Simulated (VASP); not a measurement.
# KCdF3 (Pm-3m) in VASP: further runs, part 2 of 2

VASP 6.6.1.

### Step 3. Single point, PBEsol+D4

This run uses another cell than the first one, of 18.01 Å³/atom.

Contents of INCAR:

```
PREC     = Accurate       # precision mode
ENCUT    = 600            # plane-wave cutoff, eV
EDIFF    = 1E-6           # SCF threshold, eV
ISMEAR   = 0              # smearing method
SIGMA    = 0.01           # smearing width, eV
LREAL    = F              # projectors in reciprocal space
LASPH    = T              # aspherical terms in the spheres
NELM     = 120            # most SCF steps
ALGO     = Normal         # electronic algorithm
ISIF     = 2              # what is computed and relaxed
LWAVE    = F              # write WAVECAR
LCHARG   = T              # write CHGCAR
GGA      = PS             # functional
IVDW     = 13             # dispersion correction
LELF     = T              # ELF
LVHAR    = T            
NBANDS   = 29             # bands
GGA_COMPAT= F
```

Contents of KPOINTS:

```
regular mesh
0
Gamma
  4 4 4
```

Contents of POSCAR:

```
KCdF3
1.0
    4.4820406221      0.0000000000      0.0000000000
    0.0000000000      4.4820406221      0.0000000000
    0.0000000000      0.0000000000      4.4820406221
K Cd F
1 1 3
Direct
    0.0000000000      0.0000000000      0.0000000000
    0.5000000000      0.5000000000      0.5000000000
    0.0000000000      0.5000000000      0.5000000000
    0.5000000000      0.0000000000      0.5000000000
    0.5000000000      0.5000000000      0.0000000000
```

Potentials or basis: VASP PAW PBE potentials, release 64 (K_sv, Cd, F).

Launch:

```sh
> cat potpaw_PBE.64/K_sv/POTCAR potpaw_PBE.64/Cd/POTCAR potpaw_PBE.64/F/POTCAR > POTCAR
> mpirun -np 1 vasp_std > vasp.out
```

OUTCAR:

```text
PREC = Accurate
   ENCUT = 600
   EDIFF = 1E-6
   ISMEAR = 0
   LREAL = F
   LASPH = T
   NELM = 120
   ISIF = 2
   GGA = PS
   IVDW = 13

 ion  position               nearest neighbor table
   1  0.000  0.000  0.000-
   2  0.500  0.500  0.500-   3 2.24   4 2.24   5 2.24   5 2.24   4 2.24   3 2.24
   3  0.000  0.500  0.500-   2 2.24   2 2.24
   4  0.500  0.000  0.500-   2 2.24   2 2.24
   5  0.500  0.500  0.000-   2 2.24   2 2.24

  LATTYP: Found a simple cubic cell.
 ALAT       =     4.4820406221

  Lattice vectors:

 A1 = (   4.4820406221,   0.0000000000,   0.0000000000)
 A2 = (   0.0000000000,   4.4820406221,   0.0000000000)
 A3 = (   0.0000000000,   0.0000000000,   4.4820406221)

Analysis of symmetry for initial positions (statically):
=====================================================================
 Subroutine PRICEL returns:
 Original cell was already a primitive cell.

 Routine SETGRP: Setting up the symmetry group for a
 simple cubic supercell.

 Subroutine GETGRP returns: Found 48 space group operations
 (whereof 48 operations were pure point group operations)
 out of a pool of 48 trial point group operations.

The static configuration has the point symmetry O_h .

Analysis of symmetry for dynamics (positions and initial velocities):
=====================================================================
 Subroutine PRICEL returns:
 Original cell was already a primitive cell.

 Routine SETGRP: Setting up the symmetry group for a
 simple cubic supercell.

 Subroutine GETGRP returns: Found 48 space group operations
 (whereof 48 operations were pure point group operations)
 out of a pool of 48 trial point group operations.

The dynamic configuration has the point symmetry O_h .

 Subroutine INISYM returns: Found 48 space group operations
 (whereof 48 operations are pure point group operations),
 and found     1 'primitive' translations
[... 104 lines left out ...]
   IMIX   =      4    mixing-type and parameters
     AMIX     =   0.40;   BMIX     =  1.00
     AMIX_MAG =   1.60;   BMIX_MAG =  1.00
  volume/ion in A,a.u.               =      18.01       121.52
  Fermi-wavevector in a.u.,A,eV,Ry     =   1.269645  2.399280 21.932553  1.611997
  Thomas-Fermi vector in A             =   2.402675
   LORBIT       =      0    0 simple, 1 ext, 2 COOP (PROOUT), +10 PAW based schemes
   GGA     = PS    functional components
   LHFCALC =     F    Hartree Fock is set to
   AEXX    =    0.0000 exact exchange contribution
   IVDW    =    13    specifies the selected vdW correction
   LEPSILON=     F    determine dielectric tensor
   LRPA    =     F    only Hartree local field effects (RPA)
 non-spin polarized calculation
 Gauss-broadening in eV      SIGMA  =   0.01
  energy-cutoff  :      600.00
  volume of cell :       90.04
 maximum number of plane-waves:      3024
 NGX is ok and might be reduce to    36
   NGX = 17   NGY = 17   NGZ = 17

 number of electron      42.0000020 magnetization

 Free energy of the ion-electron system (eV)
  ---------------------------------------------------
  ext. energy  EPLUGINS =         0.00000000
  ---------------------------------------------------
  free energy    TOTEN  =       -20.12163896 eV

  energy without entropy =      -20.12163896  energy(sigma->0) =      -20.12163896

 E-fermi :  -2.0962     XC(G=0):  -8.8855

 val. band max:       -2.1480543612   @ k =   0.5000   0.5000   0.5000
 cond. band min:       0.7562419273   @ k =   0.0000   0.0000   0.0000
 fundamental gap:      2.9042962885
 Fermi energy:        -2.0962066938

 k-point     1 :       0.0000    0.0000    0.0000
  band No.  band energies     occupation
      1     -29.4872      2.00000
      2     -22.5437      2.00000
      3     -22.2796      2.00000
      4     -22.2796      2.00000
      5     -13.0071      2.00000
      6     -13.0071      2.00000
[... 309 lines left out ...]
     28       9.0539      0.00000
     29       9.0539      0.00000

------------------------ aborting loop because EDIFF is reached ----------------------------------------

  DFT-D4 for vdW energy calculation

  Edisp (eV):   -0.29767

  FORCE on cell =-STRESS in cart. coord.  units (eV):
  Direction    XX          YY          ZZ          XY          YZ          ZX
  --------------------------------------------------------------------------------------
  -------------------------------------------------------------------------------------
  Total      -2.08519    -2.08519    -2.08519     0.00000     0.00000    -0.00000
  in kB     -37.10463   -37.10463   -37.10463     0.00000     0.00000    -0.00000
  external pressure =      -37.10 kB  Pullay stress =        0.00 kB

 VOLUME and BASIS-vectors are now :
 -----------------------------------------------------------------------------
  energy-cutoff  :      600.00
  volume of cell :       90.04
      direct lattice vectors                 reciprocal lattice vectors
     4.482040622  0.000000000  0.000000000     0.223112659  0.000000000  0.000000000
     0.000000000  4.482040622  0.000000000     0.000000000  0.223112659  0.000000000
     0.000000000  0.000000000  4.482040622     0.000000000  0.000000000  0.223112659

 POSITION                                       TOTAL-FORCE (eV/Angst)
 -----------------------------------------------------------------------------------
      0.00000      0.00000      0.00000         0.000000      0.000000      0.000000
      2.24102      2.24102      2.24102         0.000000      0.000000      0.000000
      0.00000      2.24102      2.24102         0.000000      0.000000      0.000000
      2.24102      0.00000      2.24102         0.000000      0.000000      0.000000
      2.24102      2.24102      0.00000         0.000000      0.000000      0.000000
 -----------------------------------------------------------------------------------
    total drift:                                0.000000      0.000000      0.000000

  FREE ENERGIE OF THE ION-ELECTRON SYSTEM (eV)
  ---------------------------------------------------
  free  energy   TOTEN  =       -20.4193107383 eV

  energy  without entropy=      -20.4193107383  energy(sigma->0) =      -20.41931074
```

OSZICAR:

```text
N       E                     dE             d eps       ncg     rms          rms(c)
DAV:   1     0.378593760847E+03    0.37859E+03   -0.24639E+04   580   0.158E+03
DAV:   2     0.203174164347E+01   -0.37656E+03   -0.36421E+03   646   0.398E+02
DAV:   3    -0.219685289368E+02   -0.24000E+02   -0.23887E+02   710   0.102E+02
DAV:   4    -0.225193482885E+02   -0.55082E+00   -0.54974E+00   874   0.124E+01
DAV:   5    -0.225230031997E+02   -0.36549E-02   -0.36540E-02   677   0.956E-01    0.113E+01
DAV:   6    -0.201434886093E+02    0.23795E+01   -0.78413E+00   754   0.327E+01    0.826E+00
DAV:   7    -0.201609758573E+02   -0.17487E-01   -0.10944E+00   628   0.715E+00    0.519E+00
DAV:   8    -0.201424890476E+02    0.18487E-01   -0.33343E-01   657   0.416E+00    0.110E+00
DAV:   9    -0.201205239812E+02    0.21965E-01   -0.85596E-02   683   0.220E+00    0.167E-01
DAV:  10    -0.201214049211E+02   -0.88094E-03   -0.60184E-03   663   0.648E-01    0.147E-01
DAV:  11    -0.201216003065E+02   -0.19539E-03   -0.29628E-04   779   0.133E-01    0.911E-02
DAV:  12    -0.201216356493E+02   -0.35343E-04   -0.34094E-04   623   0.142E-01    0.225E-02
DAV:  13    -0.201216387894E+02   -0.31402E-05   -0.15134E-05   716   0.308E-02    0.352E-03
DAV:  14    -0.201216389634E+02   -0.17393E-06   -0.63187E-07   490   0.103E-02
   1 F= -.20419311E+02 E0= -.20419311E+02  d E =-.985231E-15
```

stdout:

```text
POSCAR found type information on POSCAR K CdF
 POSCAR found :  3 types and       5 ions
 scaLAPACK will be used
 -----------------------------------------------------------------------------
|                                                                             |
|                                                                             |
|     You enforced a specific xc type in the INCAR file but a different       |
|     I HOPE YOU KNOW WHAT YOU ARE DOING!                                     |
|                                                                             |
 -----------------------------------------------------------------------------

 LDA part: xc-table for (Slater+PW92), standard interpolation
 POSCAR, INCAR and KPOINTS ok, starting setup
 FFT: planning ... GRIDC
 FFT: planning ... GRID_SOFT
 FFT: planning ... GRID
 WAVECAR not read
 entering main loop
```

Wall time 44 s (1 thread of Intel Xeon 8259CL, shared host); peak memory 0.22 GiB.

What came out:

- Free energy: -20.4193 eV
- Pressure: -3.7 GPa
- Band gap on the k mesh: 2.90 eV (least direct gap 4.29 eV)
- Dispersion energy per atom: -0.060 eV

Caveat: the cell stands under tension; the PAW data sets were made with another functional, which shifts forces and pressure a little. A k mesh can miss the band edges.
